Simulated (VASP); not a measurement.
# LuTl3 (Pm-3m) in VASP: notebook

The runs below take LuTl3 through single point, with PBEsol.

Everything below comes from runs of VASP 6.6.1. Logs are shortened: lines on timing, memory, paths and dates and some standing lists are left out, and cuts for length are marked.

## (1) The cell of the first run

Symmetry: Pm-3m, No. 221, cubic system. The conventional cell has a = 4.699 Å, b = 4.699 Å, c = 4.699 Å, α = 90.00°, β = 90.00°, γ = 90.00°. Lu (site symmetry m-3m) has 12 Tl at 3.32 Å within 4.4 Å. Within 4.4 Å of Tl (site symmetry 4/mmm) lie 4 Lu at 3.32 Å and 8 Tl at 3.32 Å.

## (2) Single point, PBEsol

INCAR

```
ALGO     = Normal         # electronic algorithm
EDIFF    = 1E-6           # SCF threshold, eV
ENCUT    = 520            # plane-wave cutoff, eV
GGA      = PS             # functional
ISIF     = 2              # what is computed and relaxed
ISMEAR   = 1              # smearing method
LASPH    = True           # aspherical terms in the spheres
LCHARG   = False          # write CHGCAR
LREAL    = False          # projectors in reciprocal space
LWAVE    = False          # write WAVECAR
NBANDS   = 40             # bands
NELM     = 80             # most SCF steps
PREC     = Accurate       # precision mode
SIGMA    = 0.3            # smearing width, eV
```

KPOINTS

```
k-points
0
Gamma
  5 5 5
```

POSCAR

```
LuTl3
1.0
    4.6990333149      0.0000000000      0.0000000000
    0.0000000000      4.6990333149      0.0000000000
    0.0000000000      0.0000000000      4.6990333149
Lu Tl
1 3
Direct
    0.0000000000      0.0000000000      0.0000000000
    0.0000000000      0.5000000000      0.5000000000
    0.5000000000      0.0000000000      0.5000000000
    0.5000000000      0.5000000000      0.0000000000
```

Potentials or basis: VASP PAW PBE potentials, release 64 (Lu, Tl_d).

Started as:

```bash
$ cat potpaw_PBE.64/Lu/POTCAR potpaw_PBE.64/Tl_d/POTCAR > POTCAR
$ mpirun -np 1 vasp_std > vasp.out
```

OUTCAR:

```text
EDIFF = 1E-6
   ENCUT = 520
   GGA = PS
   ISIF = 2
   ISMEAR = 1
   LASPH = True
   LREAL = False
   NELM = 80
   PREC = Accurate

 ion  position               nearest neighbor table
   1  0.000  0.000  0.000-   2 3.32   3 3.32   4 3.32   2 3.32   3 3.32   2 3.32   4 3.32   2 3.32
                             3 3.32   4 3.32   3 3.32   4 3.32
   2  0.000  0.500  0.500-   1 3.32   3 3.32   4 3.32   1 3.32   4 3.32   1 3.32   3 3.32   1 3.32
                             3 3.32   4 3.32   4 3.32   3 3.32
   3  0.500  0.000  0.500-   1 3.32   2 3.32   4 3.32   1 3.32   4 3.32   2 3.32   4 3.32   4 3.32
                             1 3.32   2 3.32   1 3.32   2 3.32
   4  0.500  0.500  0.000-   1 3.32   2 3.32   3 3.32   2 3.32   3 3.32   1 3.32   3 3.32   3 3.32
                             1 3.32   2 3.32   2 3.32   1 3.32

  LATTYP: Found a simple cubic cell.
 ALAT       =     4.6990333149

  Lattice vectors:

 A1 = (   4.6990333149,   0.0000000000,   0.0000000000)
 A2 = (   0.0000000000,   4.6990333149,   0.0000000000)
 A3 = (   0.0000000000,   0.0000000000,   4.6990333149)

Analysis of symmetry for initial positions (statically):
=====================================================================
 Subroutine PRICEL returns:
 Original cell was already a primitive cell.

 Routine SETGRP: Setting up the symmetry group for a
 simple cubic supercell.

 Subroutine GETGRP returns: Found 48 space group operations
 (whereof 48 operations were pure point group operations)
 out of a pool of 48 trial point group operations.

The static configuration has the point symmetry O_h .

Analysis of symmetry for dynamics (positions and initial velocities):
=====================================================================
 Subroutine PRICEL returns:
 Original cell was already a primitive cell.

 Routine SETGRP: Setting up the symmetry group for a
 simple cubic supercell.

 Subroutine GETGRP returns: Found 48 space group operations
 (whereof 48 operations were pure point group operations)
 out of a pool of 48 trial point group operations.

The dynamic configuration has the point symmetry O_h .

 Subroutine INISYM returns: Found 48 space group operations
 (whereof 48 operations are pure point group operations),
 and found     1 'primitive' translations

----------------------------------------------------------------------------------------

                                     Primitive cell

  volume of cell :     103.7590

  direct lattice vectors                    reciprocal lattice vectors
     4.699033315  0.000000000  0.000000000     0.212809728  0.000000000  0.000000000
     0.000000000  4.699033315  0.000000000     0.000000000  0.212809728  0.000000000
     0.000000000  0.000000000  4.699033315     0.000000000  0.000000000  0.212809728

  length of vectors
     4.699033315  4.699033315  4.699033315     0.212809728  0.212809728  0.212809728

  position of ions in fractional coordinates (direct lattice)
     0.000000000  0.000000000  0.000000000
     0.000000000  0.500000000  0.500000000
     0.500000000  0.000000000  0.500000000
     0.500000000  0.500000000  0.000000000

  ion indices of the primitive-cell ions
   primitive index   ion index
                 1           1
                 2           2
                 3           3
                 4           4

----------------------------------------------------------------------------------------

 KPOINTS: k-points

Automatic generation of k-mesh.
 Grid dimensions read from file:
 generate k-points for:    5    5    5

 Generating k-lattice:

  Cartesian coordinates                     Fractional coordinates (reciprocal lattice)
     0.042561946  0.000000000  0.000000000     0.200000000  0.000000000  0.000000000
     0.000000000  0.042561946  0.000000000     0.000000000  0.200000000  0.000000000
     0.000000000  0.000000000  0.042561946     0.000000000  0.000000000  0.200000000

  Length of vectors
     0.042561946  0.042561946  0.042561946

  Shift w.r.t. Gamma in fractional coordinates (k-lattice)
     0.000000000  0.000000000  0.000000000

 Subroutine IBZKPT returns following result:
 ===========================================

 Found     10 irreducible k-points:

 Following reciprocal coordinates:
            Coordinates               Weight
  0.000000  0.000000  0.000000      1.000000
  0.200000  0.000000  0.000000      6.000000
  0.400000  0.000000  0.000000      6.000000
  0.200000  0.200000  0.000000     12.000000
  0.400000  0.200000  0.000000     24.000000
  0.400000  0.400000  0.000000     12.000000
  0.200000  0.200000  0.200000      8.000000
  0.400000  0.200000  0.200000     24.000000
  0.400000  0.400000  0.200000     24.000000
  0.400000  0.400000  0.400000      8.000000
   k-points           NKPTS =     10   k-points in BZ     NKDIM =     10   number of bands    NBANDS=     40
   number of dos      NEDOS =    301   number of ions     NIONS =      4
   total plane-waves  NPLWV =  46656
   dimension x,y,z NGX =    36 NGY =   36 NGZ =   36
   dimension x,y,z NGXF=    72 NGYF=   72 NGZF=   72
   ions per type =               1   3
   NGX,Y,Z   is equivalent  to a cutoff of  12.74, 12.74, 12.74 a.u.
   NGXF,Y,Z  is equivalent  to a cutoff of  25.47, 25.47, 25.47 a.u.
 SYSTEM =  unknown system
   PREC   = accura    normal or accurate (medium, high low for compatibility)
   ISTART =      0    job   : 0-new  1-cont  2-samecut
   ICHARG =      2    charge: 1-file 2-atom 10-const
   ISPIN  =      1    spin polarized calculation?
   LNONCOLLINEAR =      F non collinear calculations
   LSORBIT =      F    spin-orbit coupling
   LASPH  =      T    aspherical Exc in radial PAW
   ENCUT  =  520.0 eV  38.22 Ry    6.18 a.u.   8.74  8.74  8.74*2*pi/ulx,y,z
   NELM   =     80;   NELMIN=  2; NELMDL= -5     # of ELM steps
   EDIFF  = 0.1E-05   stopping-criterion for ELM
   LREAL  =      F    real-space projection
   EDIFFG = 0.1E-04   stopping-criterion for IOM
   NSW    =      0    number of steps for IOM
   IBRION =     -1    ionic relax: 0-MD 1-quasi-New 2-CG
   NFREE  =      0    steps in history (QN), initial steepest desc. (CG)
   ISIF   =      2    stress and relaxation
   ISYM   =      2    0-nonsym 1-usesym 2-fastsym
   POTIM  = 0.5000    time-step for ionic-motion
   TEBEG  =    0.0;   TEEND  =   0.0 temperature during run
   PSTRESS=    0.0 pullay stress
   NELECT =      64.0000    total number of electrons
   NUPDOWN=      -1.0000    fix difference up-down
   EMIN   =  10.00;   EMAX   =-10.00  energy-range for DOS
   EFERMI =   0.00;   METHOD = LEGACY
   ISMEAR =     1;   SIGMA  =   0.30  broadening in eV -4-tet -1-fermi 0-gaus
   EFERMI_NEDOS =   21; number of points for ismear=-14 and -15
   IALGO  =     38    algorithm
   IMIX   =      4    mixing-type and parameters
     AMIX     =   0.40;   BMIX     =  1.00
     AMIX_MAG =   1.60;   BMIX_MAG =  1.00
  volume/ion in A,a.u.               =      25.94       175.05
  Fermi-wavevector in a.u.,A,eV,Ry     =   1.393562  2.633450 26.422719  1.942015
  Thomas-Fermi vector in A             =   2.517196
   LORBIT       =      0    0 simple, 1 ext, 2 COOP (PROOUT), +10 PAW based schemes
   GGA     = PS    functional components
   LHFCALC =     F    Hartree Fock is set to
   AEXX    =    0.0000 exact exchange contribution
   IVDW    =     0    specifies the selected vdW correction
   LEPSILON=     F    determine dielectric tensor
   LRPA    =     F    only Hartree local field effects (RPA)
 non-spin polarized calculation
 Methfessel and Paxton  Order N= 1 SIGMA  =   0.30
  energy-cutoff  :      520.00
  volume of cell :      103.76
 maximum number of plane-waves:      2813
 NGX is ok and might be reduce to    36
   NGX = 17   NGY = 17   NGZ = 17

 number of electron      63.9999970 magnetization

 Free energy of the ion-electron system (eV)
  ---------------------------------------------------
  ext. energy  EPLUGINS =         0.00000000
  ---------------------------------------------------
  free energy    TOTEN  =       -13.65640965 eV

  energy without entropy =      -13.63331185  energy(sigma->0) =      -13.64871038

 E-fermi :   6.2615     XC(G=0): -11.0029

 val. band max:        6.2175795458   @ k =   0.4000   0.4000   0.2000
 cond. band min:       6.2709857443   @ k =   0.2000   0.2000   0.0000
 fundamental gap:      0.0534061985
 Fermi energy:         6.2614537256

 k-point     1 :       0.0000    0.0000    0.0000
  band No.  band energies     occupation
      1     -50.6621      2.00000
      2     -21.3000      2.00000
      3     -21.3000      2.00000
      4     -21.3000      2.00000
      5      -5.6156      2.00000
      6      -5.5761      2.00000
[... 32 lines left out ...]
     39      10.4734     -0.00000
     40      10.4734     -0.00000

 k-point     2 :       0.2000    0.0000    0.0000
  band No.  band energies     occupation
      1     -50.6621      2.00000
      2     -21.3042      2.00000
      3     -21.3002      2.00000
      4     -21.3002      2.00000
      5      -5.5541      2.00000
      6      -5.5432      2.00000
[... 32 lines left out ...]
     39      11.2334     -0.00000
     40      11.2336     -0.00000

 k-point     3 :       0.4000    0.0000    0.0000
  band No.  band energies     occupation
      1     -50.6621      2.00000
      2     -21.3111      2.00000
      3     -21.3004      2.00000
      4     -21.3004      2.00000
      5      -5.5136      2.00000
      6      -5.3897      2.00000
[... 32 lines left out ...]
     39      10.6765     -0.00000
     40      10.6765     -0.00000

 k-point     4 :       0.2000    0.2000    0.0000
  band No.  band energies     occupation
      1     -50.6621      2.00000
      2     -21.3047      2.00000
      3     -21.3035      2.00000
      4     -21.3003      2.00000
      5      -5.5059      2.00000
      6      -5.5018      2.00000
[... 32 lines left out ...]
     39      10.6878     -0.00000
     40      11.6638     -0.00000

 k-point     5 :       0.4000    0.2000    0.0000
  band No.  band energies     occupation
      1     -50.6620      2.00000
      2     -21.3104      2.00000
      3     -21.3038      2.00000
      4     -21.3005      2.00000
      5      -5.4483      2.00000
      6      -5.3790      2.00000
[... 32 lines left out ...]
     39      10.5114     -0.00000
     40      11.6639     -0.00000

 k-point     6 :       0.4000    0.4000    0.0000
  band No.  band energies     occupation
      1     -50.6620      2.00000
      2     -21.3095      2.00000
      3     -21.3090      2.00000
      4     -21.3007      2.00000
      5      -5.3577      2.00000
      6      -5.3111      2.00000
[... 32 lines left out ...]
     39      10.8959     -0.00000
     40      11.6841     -0.00000

 k-point     7 :       0.2000    0.2000    0.2000
  band No.  band energies     occupation
      1     -50.6620      2.00000
      2     -21.3050      2.00000
      3     -21.3033      2.00000
      4     -21.3033      2.00000
      5      -5.5222      2.00000
      6      -5.4215      2.00000
[... 32 lines left out ...]
     39      11.6706     -0.00000
     40      11.9561     -0.00000

 k-point     8 :       0.4000    0.2000    0.2000
  band No.  band energies     occupation
      1     -50.6620      2.00000
      2     -21.3097      2.00000
      3     -21.3041      2.00000
      4     -21.3030      2.00000
      5      -5.4562      2.00000
      6      -5.3493      2.00000
[... 32 lines left out ...]
     39      11.3640     -0.00000
     40      11.5705     -0.00000

 k-point     9 :       0.4000    0.4000    0.2000
  band No.  band energies     occupation
      1     -50.6620      2.00000
      2     -21.3088      2.00000
      3     -21.3083      2.00000
      4     -21.3032      2.00000
      5      -5.4134      2.00000
      6      -5.3270      2.00000
[... 32 lines left out ...]
     39      10.7312     -0.00000
     40      11.7382     -0.00000

 k-point    10 :       0.4000    0.4000    0.4000
  band No.  band energies     occupation
      1     -50.6619      2.00000
      2     -21.3079      2.00000
      3     -21.3072      2.00000
      4     -21.3072      2.00000
      5      -5.4561      2.00000
      6      -5.4266      2.00000
[... 32 lines left out ...]
     39      10.4638     -0.00000
     40      14.0762      0.00000

------------------------ aborting loop because EDIFF is reached ----------------------------------------

  FORCE on cell =-STRESS in cart. coord.  units (eV):
  Direction    XX          YY          ZZ          XY          YZ          ZX
  --------------------------------------------------------------------------------------
  -------------------------------------------------------------------------------------
  Total       -1.1420809     -1.1420809     -1.1420809      0.0000000      0.0000000     -0.0000000
  in kB      -17.6352602    -17.6352602    -17.6352602      0.0000000      0.0000000     -0.0000000
  external PRESSURE =     -17.6352602 kB  Pullay stress =       0.0000000 kB

 VOLUME and BASIS-vectors are now :
 -----------------------------------------------------------------------------
  energy-cutoff  :      520.00
  volume of cell :      103.76
      direct lattice vectors                 reciprocal lattice vectors
     4.699033315  0.000000000  0.000000000     0.212809728  0.000000000  0.000000000
     0.000000000  4.699033315  0.000000000     0.000000000  0.212809728  0.000000000
     0.000000000  0.000000000  4.699033315     0.000000000  0.000000000  0.212809728

 POSITION                                       TOTAL-FORCE (eV/Angst)
 -----------------------------------------------------------------------------------
      0.00000      0.00000      0.00000         0.000000      0.000000      0.000000
      0.00000      2.34952      2.34952         0.000000      0.000000      0.000000
      2.34952      0.00000      2.34952         0.000000      0.000000      0.000000
      2.34952      2.34952      0.00000         0.000000      0.000000      0.000000
 -----------------------------------------------------------------------------------
    total drift:                                0.000000      0.000000      0.000000

  FREE ENERGIE OF THE ION-ELECTRON SYSTEM (eV)
  ---------------------------------------------------
  free  energy   TOTEN  =       -13.6564096539 eV

  energy  without entropy=      -13.6333118470  energy(sigma->0) =      -13.64871038
```

Wall time 20 s (1 thread of Intel Xeon 6975P-C (Granite Rapids), shared host); peak memory 0.22 GiB.

Results:

```yaml
Free_energy: -13.6564 eV
Pressure: -1.8 GPa
Band_gap_on_the_k_mesh: zero (bands 32 and 33 overlap by 2.03 eV)
```

Levels at points of the mesh, in eV from the Fermi level:
| k point | band 29 | band 30 | band 31 | band 32 | band 33 | band 34 | band 35 | band 36 |
| --- | --- | --- | --- | --- | --- | --- | --- | --- |
| (0.00, 0.00, 0.00) | -3.76 | -1.39 | -1.39 | -1.39 | 2.36 | 2.52 | 2.52 | 2.52 |

Caveat: so wide a smearing shifts energies and pressures; the PAW data sets were made with another functional, which shifts forces and pressure a little; spin-orbit coupling is left out, which moves the levels of the heavy elements.

## (3) Single point, PBEsol

This run uses another cell than the first one, of 26.94 Å³/atom.

INCAR

```
SYSTEM = LuTl3
  PREC = Accurate
  ENCUT = 520
  EDIFF = 1E-6
  ISMEAR = 1
  SIGMA = 0.3
  LREAL = .FALSE.
  LASPH = .TRUE.
  NELM = 60
  ALGO = Normal
  ISIF = 2
  LWAVE = .FALSE.
  LCHARG = .FALSE.
  GGA = PS
  NBANDS = 40
```

KPOINTS

```
regular mesh
0
G
  5 5 5
  0 0 0
```

POSCAR

```
LuTl3
1.0
    4.7585210644      0.0000000000      0.0000000000
    0.0000000000      4.7585210644      0.0000000000
    0.0000000000      0.0000000000      4.7585210644
Lu Tl
1 3
Direct
    0.0000000000      0.0000000000      0.0000000000
    0.0000000000      0.5000000000      0.5000000000
    0.5000000000      0.0000000000      0.5000000000
    0.5000000000      0.5000000000      0.0000000000
```

Potentials or basis: VASP PAW PBE potentials, release 64 (Lu, Tl_d).

Started as:

```bash
$ cat potpaw_PBE.64/Lu/POTCAR potpaw_PBE.64/Tl_d/POTCAR > POTCAR
$ mpirun -np 1 vasp_std > vasp.out
```

It took 20 s on 1 thread of Intel Xeon 6975P-C (Granite Rapids), shared host; peak memory 0.22 GiB.

It converged, with:

| Quantity | Value |
| --- | --- |
| Free energy | -13.5932 eV |
| Pressure | -3.5 GPa |
| Band gap on the k mesh | zero (bands 32 and 33 overlap by 1.99 eV) |

Levels at points of the mesh, in eV from the Fermi level:
```tsv
k point	band 30	band 31	band 32	band 33	band 34	band 35
(0.00, 0.00, 0.00)	-1.33	-1.33	-1.33	2.16	2.42	2.42
```

Caveat: the cell stands under tension; so wide a smearing shifts energies and pressures; the PAW data sets were made with another functional, which shifts forces and pressure a little; spin-orbit coupling is left out, which moves the levels of the heavy elements.

(Continued in part 2 of 2.)
